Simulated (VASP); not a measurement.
# A VASP study of BaPbO3 (rev-vdW-DF2): structure first, properties next, part 2 of 5

How well does rev-vdW-DF2 reproduce what experiment finds for BaPbO3? The cell is relaxed first, and properties follow on it. The start is a cell from a database of measured crystal structures.

VASP 6.6.1; rev-vdW-DF2; plane waves and PAW (Ba_sv, Pb_d, O).

So far, gap on the k-mesh (eV): step 2 (full relaxation (rev-vdW-DF2)) 0.216. The relaxed cell has a, b, c = 6.083, 8.599, 6.180 Å (conventional setting).

The database entry behind the starting cell measured cold, at 4 K, so it need not match the best structure at ambient conditions.

### 3. Second relaxation

The basis stayed that of the start cell while the cell moved. A rerun from the cell reached resets it; the error of the finite cutoff stays.

Input file INCAR:

```
SYSTEM = BaPbO3
PREC = Accurate
ENCUT = 520
EDIFF = 1E-06
NELM = 100
ISMEAR = 0
SIGMA = 0.05
LREAL = .FALSE.
ALGO = Normal
GGA = MK
AGGAC = 0
LUSE_VDW = .TRUE.
PARAM1 = 0.1234
PARAM2 = 0.711357
ZAB_VDW = -1.8867
LASPH = .TRUE.
NBANDS = 52
LORBIT = 11
LWAVE = .FALSE.
LCHARG = .FALSE.
KPAR = 8
IBRION = 2
NSW = 60
ISIF = 3
EDIFFG = -0.01
```

Input file POSCAR:

```
BaPbO3
1.0
   -3.0416574836      4.2993882375      3.0901224559
    3.0416574836     -4.2993882375      3.0901224559
    3.0416574836      4.2993882375     -3.0901224559
Ba Pb O
2 2 6
Direct
    0.2445404222      0.9945404222      0.2500000000
    0.7554595778      0.0054595778      0.7500000000
    0.5000000000      0.5000000000      0.0000000000
    0.0000000000      0.5000000000      0.5000000000
    0.2103508540      0.5000000000      0.2103508540
    0.7896491460      0.0000000000      0.2896491460
    0.7896491460      0.5000000000      0.7896491460
    0.2103508540      0.0000000000      0.7103508540
    0.6804552510      0.4304552510      0.2500000000
    0.3195447490      0.5695447490      0.7500000000
```

Input file KPOINTS:

```
Automatic mesh
0
Gamma
5 5 5
0 0 0
```

PAW data sets: Ba_sv, Pb_d and O (PBE family, release 64).

Started as:

```bash
$ mpirun -np 8 vasp_std
```

What it wrote:

```text
[banner, memory and clock lines left out]
running    8 mpi-ranks, on    1 nodes
 distrk:  each k-point on    1 cores,    8 groups
 distr:  one band on    1 cores,    1 groups

 POSCAR found type information on POSCAR BaPbO
 POSCAR found :  3 types and      10 ions
 [... a notice as in an earlier step ...]

 [... a notice as in an earlier step ...]

 [... a notice as in an earlier step ...]

 LDA part: xc-table for (Slater+PW92), standard interpolation
 POSCAR, INCAR and KPOINTS ok, starting setup
 FFT: planning ... GRIDC
 FFT: planning ... GRID_SOFT
 FFT: planning ... GRID
 WAVECAR not read
 entering main loop
       N       E                     dE             d eps       ncg     rms          rms(c)
DAV:   1     0.106561393183E+04    0.10656E+04   -0.40447E+04  2808   0.176E+03
DAV:   2     0.114401407036E+03   -0.95121E+03   -0.89733E+03  3124   0.477E+02
DAV:   3    -0.402754429222E+02   -0.15468E+03   -0.15088E+03  3484   0.210E+02
DAV:   4    -0.499854849404E+02   -0.97100E+01   -0.96446E+01  4088   0.527E+01
DAV:   5    -0.502941813609E+02   -0.30870E+00   -0.30826E+00  4276   0.811E+00    0.183E+01
DAV:   6    -0.409571714613E+02    0.93370E+01   -0.48766E+01  3956   0.511E+01    0.824E+00
DAV:   7    -0.408782963144E+02    0.78875E-01   -0.38631E+00  3232   0.103E+01    0.406E+00
DAV:   8    -0.408267081877E+02    0.51588E-01   -0.77495E-01  4476   0.514E+00    0.114E+00
DAV:   9    -0.408013852431E+02    0.25323E-01   -0.13033E-01  4296   0.307E+00    0.291E-01
DAV:  10    -0.408033007211E+02   -0.19155E-02   -0.14218E-02  3440   0.545E-01    0.160E-01
DAV:  11    -0.408040035734E+02   -0.70285E-03   -0.15113E-03  4192   0.383E-01    0.488E-02
DAV:  12    -0.408039821118E+02    0.21462E-04   -0.37126E-04  4488   0.177E-01    0.158E-02
DAV:  13    -0.408039892281E+02   -0.71164E-05   -0.42411E-05  4200   0.434E-02    0.976E-03
DAV:  14    -0.408039886683E+02    0.55987E-06   -0.66618E-06  3544   0.155E-02
   1 F= -.40803989E+02 E0= -.40803985E+02  d E =-.408040E+02
 curvature:   0.00 expect dE= 0.000E+00 dE for cont linesearch  0.000E+00
 trial: gam= 0.00000 g(F)=  0.764E-05 g(S)=  0.112E-03 ort = 0.000E+00 (trialstep = 0.100E+01)
 search vector abs. value=  0.120E-03
 bond charge predicted
       N       E                     dE             d eps       ncg     rms          rms(c)
DAV:   1    -0.408046942892E+02   -0.70506E-03   -0.24355E-02  3688   0.143E+00    0.168E-01
DAV:   2    -0.408041550985E+02    0.53919E-03   -0.20460E-03  4272   0.352E-01    0.543E-02
DAV:   3    -0.408040601304E+02    0.94968E-04   -0.19612E-04  4032   0.205E-01    0.225E-02
DAV:   4    -0.408040450296E+02    0.15101E-04   -0.63433E-05  4604   0.820E-02    0.678E-03
DAV:   5    -0.408040442323E+02    0.79728E-06   -0.79099E-06  3720   0.173E-02
   2 F= -.40804044E+02 E0= -.40804040E+02  d E =-.555640E-04
 trial-energy change:   -0.000056  1 .order   -0.000058   -0.000120    0.000004
 step:   0.9659(harm=  0.9659)  dis= 0.00041  next Energy=   -40.804047 (dE=-0.580E-04)
 reached required accuracy - stopping structural energy minimisation
```

The job ended after 7.4 min (8 MPI ranks of Intel Xeon Platinum 8488C (Sapphire Rapids), shared host; peak memory 7.8 GiB; 59 min of CPU time).

From OUTCAR (step 3):

```text
  LATTYP: Found a body centered orthorhombic cell.
 ALAT       =     6.0833149672
 B/A-ratio  =     1.0159337376
 C/A-ratio  =     1.4135017702

 Found     27 irreducible k-points:

   ENCUT  =  520.0 eV  38.22 Ry    6.18 a.u.  11.35 11.35 11.35*2*pi/ulx,y,z

   NELECT =      84.0000    total number of electrons

 E-fermi :   3.1072

 k-point     1 :       0.0000    0.0000    0.0000
  band No.  band energies     occupation
    ...
     38       2.6122      2.00000
     39       2.6819      2.00000
     40       2.7446      2.00000
     41       2.8070      2.00000
     42       2.9934      1.99872
     43       3.2076      0.00453
     44       7.7227      0.00000
     45       8.0733      0.00000
     46       8.1051      0.00000
     47       8.2159      0.00000
    ...

 k-point     2 :       0.2000    0.0000   -0.0000
  band No.  band energies     occupation
    ...
     38       2.5465      2.00000
     39       2.5619      2.00000
     40       2.6236      2.00000
     41       2.6982      2.00000
     42       2.9005      2.00000
     43       3.5005      0.00000
     44       7.5378      0.00000
     45       8.2433      0.00000
     46       8.4019      0.00000
     47       8.6166      0.00000
    ...

Total vdW correction in eV:     13.6157434

  Total       -0.0734737     -0.0059346     -0.0217402      0.0000000      0.0000000      0.0000000
  in kB       -0.7275630     -0.0587663     -0.2152791      0.0000000      0.0000000      0.0000000
  external PRESSURE =      -0.3338694 kB  Pullay stress =       0.0000000 kB

  energy-cutoff  :      520.00
  volume of cell :      161.80
      direct lattice vectors                 reciprocal lattice vectors
    -3.041447095  4.301765188  3.091610447     0.000000000  0.116231356  0.161728008
     3.041447095 -4.301765188  3.091610447     0.164395429  0.000000000  0.161728008
     3.041447095  4.301765188 -3.091610447     0.164395429  0.116231356  0.000000000

 POSITION                                       TOTAL-FORCE (eV/Angst)
 -----------------------------------------------------------------------------------
      3.04145     -2.15088      3.05743        -0.000000      0.000000     -0.005203
      0.00000      6.45265      0.03418         0.000000      0.000000      0.005203
      0.00000      0.00000      3.09161        -0.000000     -0.000000      0.000000
      3.04145      0.00000      0.00000        -0.000000     -0.000000      0.000000
      1.52072     -0.34110      1.54581        -0.000000     -0.001200      0.000000
     -1.52072      4.64286      1.54581         0.000000      0.001200      0.000000
      1.52072      4.64286      1.54581         0.000000      0.001200      0.000000
      1.52072      3.96067     -1.54581        -0.000000     -0.001200      0.000000
      0.00000      2.15088      2.66167        -0.000000      0.000000      0.001099
      3.04145      2.15088      0.42994         0.000000     -0.000000     -0.001099
 -----------------------------------------------------------------------------------
    total drift:                                0.000000     -0.000000      0.000000

  FREE ENERGIE OF THE ION-ELECTRON SYSTEM (eV)
  ---------------------------------------------------
  free  energy   TOTEN  =       -40.8040442323 eV

  energy  without entropy=      -40.8040356030  energy(sigma->0) =      -40.80403992

Total vdW correction in eV:     13.6157335

 total charge
# of ion       s       p       d       tot
------------------------------------------
    1        2.005   5.619   0.265   7.890
    2        2.005   5.619   0.265   7.890
    3        1.066   0.766  10.022  11.853
    4        1.066   0.766  10.022  11.853
    5        1.566   3.381   0.000   4.947
    6        1.566   3.381   0.000   4.947
    7        1.566   3.381   0.000   4.947
    8        1.566   3.381   0.000   4.947
    9        1.567   3.377   0.000   4.944
   10        1.567   3.377   0.000   4.944
--------------------------------------------------
tot         15.538  33.050  20.574  69.162

[... 5 parts as in an earlier step ...]

[... 7 further parts left out ...]
```

CONTCAR:

```
BaPbO3
   1.00000000000000
    -3.0414470947812786    4.3017651882383294    3.0916104474938599
     3.0414470947812786   -4.3017651882383294    3.0916104474938599
     3.0414470947812786    4.3017651882383294   -3.0916104474938599
  Ba              Pb              O
     2     2     6
Direct
     0.2444722593373464    0.9944722593373535    0.2500000000000000
     0.7555277406626465    0.0055277406626536    0.7500000000000000
     0.5000000000000000    0.5000000000000000    0.0000000000000000
     0.0000000000000000    0.5000000000000000    0.5000000000000000
     0.2103536656709711    0.5000000000000000    0.2103536656709711
     0.7896463343290289    0.0000000000000000    0.2896463343290289
     0.7896463343290289    0.5000000000000000    0.7896463343290289
     0.2103536656709711    0.0000000000000000    0.7103536656709711
     0.6804673340847371    0.4304673340847371    0.2500000000000000
     0.3195326659152629    0.5695326659152629    0.7500000000000000
```

Little changed from the start: no atom moved by 0.005 Å and no cell edge by 0.1 %.

This step gave:

- Fermi energy: 3.107 eV
- pressure: -0.03339 GPa
- SCF cycles over all ionic steps: 19
- gap on the k-mesh: 0.2142 eV
- least direct gap on the k-mesh: 0.2142 eV

It ends with a largest force of 0.005 eV/Å and a pressure of -0.03 GPa. The volume moved by only 0.10 %, so the volume is settled.

### 4. Density, ELF and potential (rev-vdW-DF2)

A single point on the relaxed cell gives a clean self-consistent state, with density, ELF and potential written out.

Changes to INCAR since step 3:

```diff
@@ -19,7 +19,5 @@
 LWAVE = .FALSE.
-LCHARG = .FALSE.
-KPAR = 8
-IBRION = 2
-NSW = 60
-ISIF = 3
-EDIFFG = -0.01
+LCHARG = .TRUE.
+ISIF = 2
+LELF = .TRUE.
+LVHAR = .TRUE.
```

Input file POSCAR:

```
BaPbO3
1.0
   -3.0414470948      4.3017651882      3.0916104475
    3.0414470948     -4.3017651882      3.0916104475
    3.0414470948      4.3017651882     -3.0916104475
Ba Pb O
2 2 6
Direct
    0.2444722593      0.9944722593      0.2500000000
    0.7555277407      0.0055277407      0.7500000000
    0.5000000000      0.5000000000      0.0000000000
    0.0000000000      0.5000000000      0.5000000000
    0.2103536657      0.5000000000      0.2103536657
    0.7896463343      0.0000000000      0.2896463343
    0.7896463343      0.5000000000      0.7896463343
    0.2103536657      0.0000000000      0.7103536657
    0.6804673341      0.4304673341      0.2500000000
    0.3195326659      0.5695326659      0.7500000000
```

KPOINTS is that of step 3.

Started as:

```bash
$ mpirun -np 8 vasp_std
```

What it wrote:

```text
[banner, memory and clock lines left out]
running    8 mpi-ranks, on    1 nodes
 distrk:  each k-point on    8 cores,    1 groups
 distr:  one band on    1 cores,    8 groups

 POSCAR found type information on POSCAR BaPbO
 POSCAR found :  3 types and      10 ions
 [... a notice as in an earlier step ...]

 [... a notice as in an earlier step ...]

 [... a notice as in an earlier step ...]

 LDA part: xc-table for (Slater+PW92), standard interpolation
|                                                                             |
|           W    W    AA    RRRRR   N    N  II  N    N   GGGG   !!!           |
|           W    W   A  A   R    R  NN   N  II  NN   N  G    G  !!!           |
|           W    W  A    A  R    R  N N  N  II  N N  N  G       !!!           |
|           W WW W  AAAAAA  RRRRR   N  N N  II  N  N N  G  GGG   !            |
|           WW  WW  A    A  R   R   N   NN  II  N   NN  G    G                |
|           W    W  A    A  R    R  N    N  II  N    N   GGGG   !!!           |
|                                                                             |
|     The number of bands has been changed from the values supplied in        |
|     The orbitals not found in the WAVECAR file will be initialized with     |
|     random numbers, which is usually adequate. For correlated               |
|     calculations, however, you should redo the groundstate calculation.     |
|     I found NBANDS = 52. Now, NBANDS = 56.                                  |
|                                                                             |

 POSCAR, INCAR and KPOINTS ok, starting setup
 FFT: planning ... GRIDC
 FFT: planning ... GRID_SOFT
 FFT: planning ... GRID
 WAVECAR not read
 entering main loop
       N       E                     dE             d eps       ncg     rms          rms(c)
DAV:   1     0.105543317998E+04    0.10554E+04   -0.40066E+04  3032   0.163E+03
DAV:   2     0.112469161615E+03   -0.94296E+03   -0.87454E+03  3280   0.455E+02
DAV:   3    -0.394896837009E+02   -0.15196E+03   -0.14675E+03  3632   0.197E+02
DAV:   4    -0.499903487258E+02   -0.10501E+02   -0.10399E+02  4440   0.510E+01
DAV:   5    -0.502893845128E+02   -0.29904E+00   -0.29841E+00  4400   0.781E+00    0.183E+01
DAV:   6    -0.409894132433E+02    0.93000E+01   -0.41270E+01  4304   0.474E+01    0.823E+00
DAV:   7    -0.408846044088E+02    0.10481E+00   -0.35154E+00  3560   0.944E+00    0.405E+00
DAV:   8    -0.408239746137E+02    0.60630E-01   -0.68108E-01  4600   0.450E+00    0.113E+00
DAV:   9    -0.408018018639E+02    0.22173E-01   -0.86110E-02  4824   0.250E+00    0.319E-01
DAV:  10    -0.408035596677E+02   -0.17578E-02   -0.13192E-02  3544   0.507E-01    0.162E-01
DAV:  11    -0.408041662257E+02   -0.60656E-03   -0.13461E-03  4688   0.309E-01    0.366E-02
DAV:  12    -0.408042087139E+02   -0.42488E-04   -0.21886E-04  4688   0.113E-01    0.176E-02
DAV:  13    -0.408042142689E+02   -0.55550E-05   -0.18708E-05  4072   0.289E-02    0.925E-03
DAV:  14    -0.408042145629E+02   -0.29400E-06   -0.51275E-06  3464   0.128E-02
   1 F= -.40804215E+02 E0= -.40804210E+02  d E =-.870365E-05
```

The job ended after 91 s (8 MPI ranks; peak memory 2.5 GiB; 11 min of CPU time).

Parts of OUTCAR (step 4):

```text
  LATTYP: Found a body centered orthorhombic cell.
 ALAT       =     6.0828941896
 B/A-ratio  =     1.0164932518
 C/A-ratio  =     1.4143810673

 Found     27 irreducible k-points:

   k-points           NKPTS =     27   k-points in BZ     NKDIM =     27   number of bands    NBANDS=     56

   ENCUT  =  520.0 eV  38.22 Ry    6.18 a.u.  11.36 11.36 11.36*2*pi/ulx,y,z

   NELECT =      84.0000    total number of electrons

 E-fermi :   3.1072

 k-point     1 :       0.0000    0.0000    0.0000
  band No.  band energies     occupation
    ...
     38       2.6123      2.00000
     39       2.6819      2.00000
     40       2.7446      2.00000
     41       2.8069      2.00000
     42       2.9934      1.99871
     43       3.2074      0.00457
     44       7.7226      0.00000
     45       8.0732      0.00000
     46       8.1050      0.00000
     47       8.2157      0.00000
    ...

 k-point     2 :       0.2000   -0.0000    0.0000
  band No.  band energies     occupation
    ...
     38       2.5465      2.00000
     39       2.5618      2.00000
     40       2.6237      2.00000
     41       2.6982      2.00000
     42       2.9006      2.00000
     43       3.5003      0.00000
     44       7.5376      0.00000
     45       8.2432      0.00000
     46       8.4017      0.00000
     47       8.6164      0.00000
    ...

Total vdW correction in eV:     13.6157084

  Total       -0.0630148     -0.0172445     -0.0310828      0.0000000      0.0000000      0.0000000
  in kB       -0.6239957     -0.1707615     -0.3077934      0.0000000      0.0000000      0.0000000
  external PRESSURE =      -0.3675169 kB  Pullay stress =       0.0000000 kB

 POSITION                                       TOTAL-FORCE (eV/Angst)
 -----------------------------------------------------------------------------------
      3.04145     -2.15088      3.05743         0.000000     -0.000000     -0.005693
      0.00000      6.45265      0.03418        -0.000000      0.000000      0.005693
      0.00000      0.00000      3.09161         0.000000     -0.000000     -0.000000
      3.04145      0.00000      0.00000         0.000000     -0.000000     -0.000000
      1.52072     -0.34110      1.54581         0.000000     -0.000731     -0.000000
     -1.52072      4.64286      1.54581        -0.000000      0.000731     -0.000000
      1.52072      4.64286      1.54581        -0.000000      0.000731     -0.000000
      1.52072      3.96067     -1.54581         0.000000     -0.000731     -0.000000
     -0.00000      2.15088      2.66167        -0.000000     -0.000000      0.001409
      3.04145      2.15088      0.42994        -0.000000     -0.000000     -0.001409
 -----------------------------------------------------------------------------------
    total drift:                               -0.000000     -0.000000      0.000000

  FREE ENERGIE OF THE ION-ELECTRON SYSTEM (eV)
  ---------------------------------------------------
  free  energy   TOTEN  =       -40.8042145629 eV

  energy  without entropy=      -40.8042058593  energy(sigma->0) =      -40.80421021

Total vdW correction in eV:     13.6157626

[... 5 parts as in an earlier step ...]

[... 7 further parts left out ...]
```

This step gave:

* SCF cycles: 14
* bands: 56
* pressure: -0.03675 GPa
* gap on the k-mesh: 0.2140 eV
* least direct gap on the k-mesh: 0.2140 eV

Valence electrons inside each PAW sphere by angular momentum. Sphere charges, by row:

```tsv
atom	s (e)	p (e)	d (e)	tot (e)
Ba1	2.005	5.619	0.265	7.89
Ba2	2.005	5.619	0.265	7.89
Pb3	1.066	0.766	10.02	11.85
Pb4	1.066	0.766	10.02	11.85
O5	1.566	3.381	0	4.947
O6	1.566	3.381	0	4.947
O7	1.566	3.381	0	4.947
O8	1.566	3.381	0	4.947
O9	1.567	3.377	0	4.944
O10	1.567	3.377	0	4.944
```

Valence density in the bc plane of the conventional cell at fractional x = 0.000, with atoms of Ba and Pb and O within 0.2 Å of it. It is the smooth field of the valence electrons, not physical close to the nuclei.

Values in e/Å³, 9 rows by 16 columns, each cell a mean:
```
0.0 0.1 0.8 1.2 1.1 1.0 0.3 0.0 0.0 0.1 0.7 1.2 1.1 1.0 0.2 0.0
0.1 0.1 0.2 0.5 0.6 0.3 0.1 0.1 0.1 0.1 0.2 0.4 0.5 0.3 0.1 0.1
0.3 0.1 0.1 0.1 0.1 0.1 0.1 0.2 0.3 0.1 0.2 0.6 0.8 0.3 0.1 0.2
3.0 1.0 0.2 0.3 0.3 0.2 0.6 2.5 3.0 1.1 0.7 3.8 5.2 1.1 0.7 2.5
6.6 2.2 0.7 2.9 4.0 1.0 1.3 5.3 6.6 2.2 0.6 2.0 2.7 0.7 1.3 5.3
1.9 0.7 0.5 3.0 4.1 0.9 0.5 1.5 1.9 0.6 0.2 0.2 0.2 0.1 0.4 1.5
0.2 0.1 0.1 0.3 0.4 0.2 0.1 0.1 0.2 0.1 0.1 0.1 0.1 0.1 0.1 0.2
0.0 0.1 0.3 0.7 0.8 0.4 0.1 0.0 0.1 0.1 0.3 0.8 0.9 0.5 0.1 0.1
0.0 0.1 0.9 1.1 0.9 1.1 0.3 0.0 0.0 0.2 0.9 1.1 0.9 1.1 0.3 0.0
```
Columns run along b (8.6 Å), rows up along c (6.2 Å), edges of the conventional cell, whose origin can differ from the input's. Atoms in or near the plane, at fractional coordinates: Ba at (0.25, 0.99), Ba at (0.75, 0.01), Pb at (0.00, 0.50), Pb at (0.50, 0.50), O at (0.25, 0.43), O at (0.75, 0.57).

Electrostatic potential energy in the bc plane of the conventional cell at fractional x = 0.000, with atoms of Ba and Pb and O within 0.2 Å of it. With pseudopotentials it is smooth inside the atoms' cores, unlike the true potential.

Ten even steps from '0' (-75 eV) to '9' (5 eV), each cell a mean:
```
999876567899999876567899
999877778999999887778999
999988888999999988889999
999999999999999999999999
999999999999999999999999
789999999987789997789987
247999999852247973359852
005899899720005873358720
004884369610004896589610
026873348730026999999730
468985479975468999999975
899999999998899999999998
999999999999999999999999
999998899999999998889999
999887788999999887788999
999876678899999876678899
999875567899999875567899
```
Columns run along b (8.6 Å; values clipped at the 3rd and 97th percentile), rows up along c (6.2 Å), edges of the conventional cell, whose origin can differ from the input's. Atoms in or near the plane, at fractional coordinates: Ba at (0.25, 0.99), Ba at (0.75, 0.01), Pb at (0.00, 0.50), Pb at (0.50, 0.50), O at (0.25, 0.43), O at (0.75, 0.57).

ELF in the bc plane of the conventional cell at fractional x = 0.000, with atoms of Ba and Pb and O within 0.2 Å of it. It is the smooth field of the valence electrons, not physical close to the nuclei.

Ten even steps from '0' (0.01) to '9' (0.89), each cell a mean:
```
004897689610005998799720
001699998400002799999510
000379985100000367774100
000025531000000012210000
110000000001110135542001
321001100123331279984123
233125531233233377785233
013258873331023477685331
113378885320113368884320
123476575331123247752331
332378885233332112321133
221258873112211000000012
000012321000000001110000
000124431000000147862000
001589997300001489997200
004899899610003898899510
005996589720005996589720
```
Columns run along b (8.6 Å), rows up along c (6.2 Å), edges of the conventional cell, whose origin can differ from the input's. Atoms in or near the plane, at fractional coordinates: Ba at (0.25, 0.99), Ba at (0.75, 0.01), Pb at (0.00, 0.50), Pb at (0.50, 0.50), O at (0.25, 0.43), O at (0.75, 0.57).

In this run the pressure is -0.04 GPa, small enough to go on; single stress components reach 0.06 GPa.

(Continued in part 3 of 5.)

[Lines on the potential files, build, host, timing and source positions are cut from VASP's logs without a mark.]

[Logs are printed without paths, hosts, clocks, repeated set-up lines and the standing remarks that a program may print on its own settings, such as how far it seeks lower states.]

[Hosts, paths, dates, database ids (printed as entryN), source tags and the programs' standing remarks are cut or masked in the printed files.]

[A measured line is paired with the nearest computed mode of its activity, which favours agreement.]

[In band tables of VASP the shares of atoms and orbitals are scaled to a sum of 1 inside the atoms' spheres.]
